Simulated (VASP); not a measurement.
# BiP: energy above the fitted minimum against volume, fitted and tested on a withheld row

System: BiP, 1 Bi and 1 P in the cell, space group P4mm. It takes the structure of a Materials Project entry for Bi (space group 229 there), with some of its atoms replaced by other elements, volume scaled by an estimate. From the study “BiP with RPBE: from relaxation to properties”.

Method: Birch-Murnaghan fit, RPBE; plane waves and PAW; invented cell (VASP 6.6.1). Spin-orbit coupling is left out, and with elements this heavy it would split and shift bands near the Fermi level. The k-sampling is coarse for a metal, so the Fermi level, pressures and the shape of the cell carry errors. All values are for a static lattice at zero temperature.

Computed values, one withheld:

```tsv
volume (Å³/atom)	energy above the fitted minimum (eV/atom)
22.061	0.01927
22.53	0.00868
23	?
23.469	0.00000
23.938	0.00141
24.408	0.00647
24.877	0.01475
```

Choose a law, fit it, and give the withheld energy above the fitted minimum (volume = 23 Å³/atom).

**Law.** Energy against volume follows the Birch–Murnaghan form, which is a polynomial in the Eulerian strain: third order, a cubic in t = (V/23.469)^(−2/3) − 1. In symbols, E = c0 + c1 t + c2 t² + c3 t³, with energy above the fitted minimum in eV/atom.

**Fit.** Least squares on 6 rows gives c0 = -5.0227e-6, c1 = 0.030259, c2 = 10.5808 and c3 = -10.1423.

```tsv
volume (Å³/atom)	t	computed	fit	computed − fit
22.061	0.042108	0.01927	0.019273	-0.000003
22.53	0.027596	0.00868	0.008674	0.000006
23.469	0	0.00000	-0.000005	0.000005
23.938	-0.013105	0.00141	0.001438	-0.000028
24.408	-0.025815	0.00647	0.006439	0.000031
24.877	-0.038098	0.01475	0.014760	-0.000010
```

The slope vanishes at t = -0.001427, so the minimum lies at V = 23.469 × (1 + t)^(−3/2) = 23.52 Å³/atom. There B = V d²E/dV² = (4/9)(1 + t)² (d²E/dt²) / V = 64.1 GPa.

**Prediction.** At volume = 23 Å³/atom, t = 0.013548, so the law predicts 0.002322 eV/atom. The computed value is 0.00242 eV/atom, 0.000098 above the prediction. The row lies between fitted rows, so this is an interpolation. The miss is 5.5 times the rms residual of the fit, 0.000018.

Wall times in the study that this comes from, which may hold more runs than are used here (VASP, RPBE, BiP, 2 atoms, cutoff 400 eV), all on 1 MPI rank of Intel Xeon Platinum 8259CL at 2.50GHz (Skylake/Cascade Lake), shared host:

| run | k-mesh | runs | wall time |
| --- | --- | --- | --- |
| cell relaxation | 5×5×5 | 1 | 14 s |
| cell relaxation | 7×7×7 | 2 | 8.8 to 18 s each |
| SCF | 7×7×7 | 5 | 8.2 to 9 s each |
| SCF and bands | 7×7×7 | 1 | 26 s |
| SCF and DOS | 11×11×11 | 1 | 39 s |
| DFPT phonons | 11×11×11 | 1 | 5.1 min |

[Lines on the potential files, build, host, timing and source positions are cut from VASP's logs without a mark.]

[Logs are printed without paths, hosts, clocks, repeated set-up lines and the standing remarks that a program may print on its own settings, such as how far it seeks lower states.]

[Hosts, paths, dates, database ids (printed as entryN), source tags and the programs' standing remarks are cut or masked in the printed files.]

[A measured line is paired with the nearest computed mode of its activity, which favours agreement.]

[In band tables of VASP the shares of atoms and orbitals are scaled to a sum of 1 inside the atoms' spheres.]
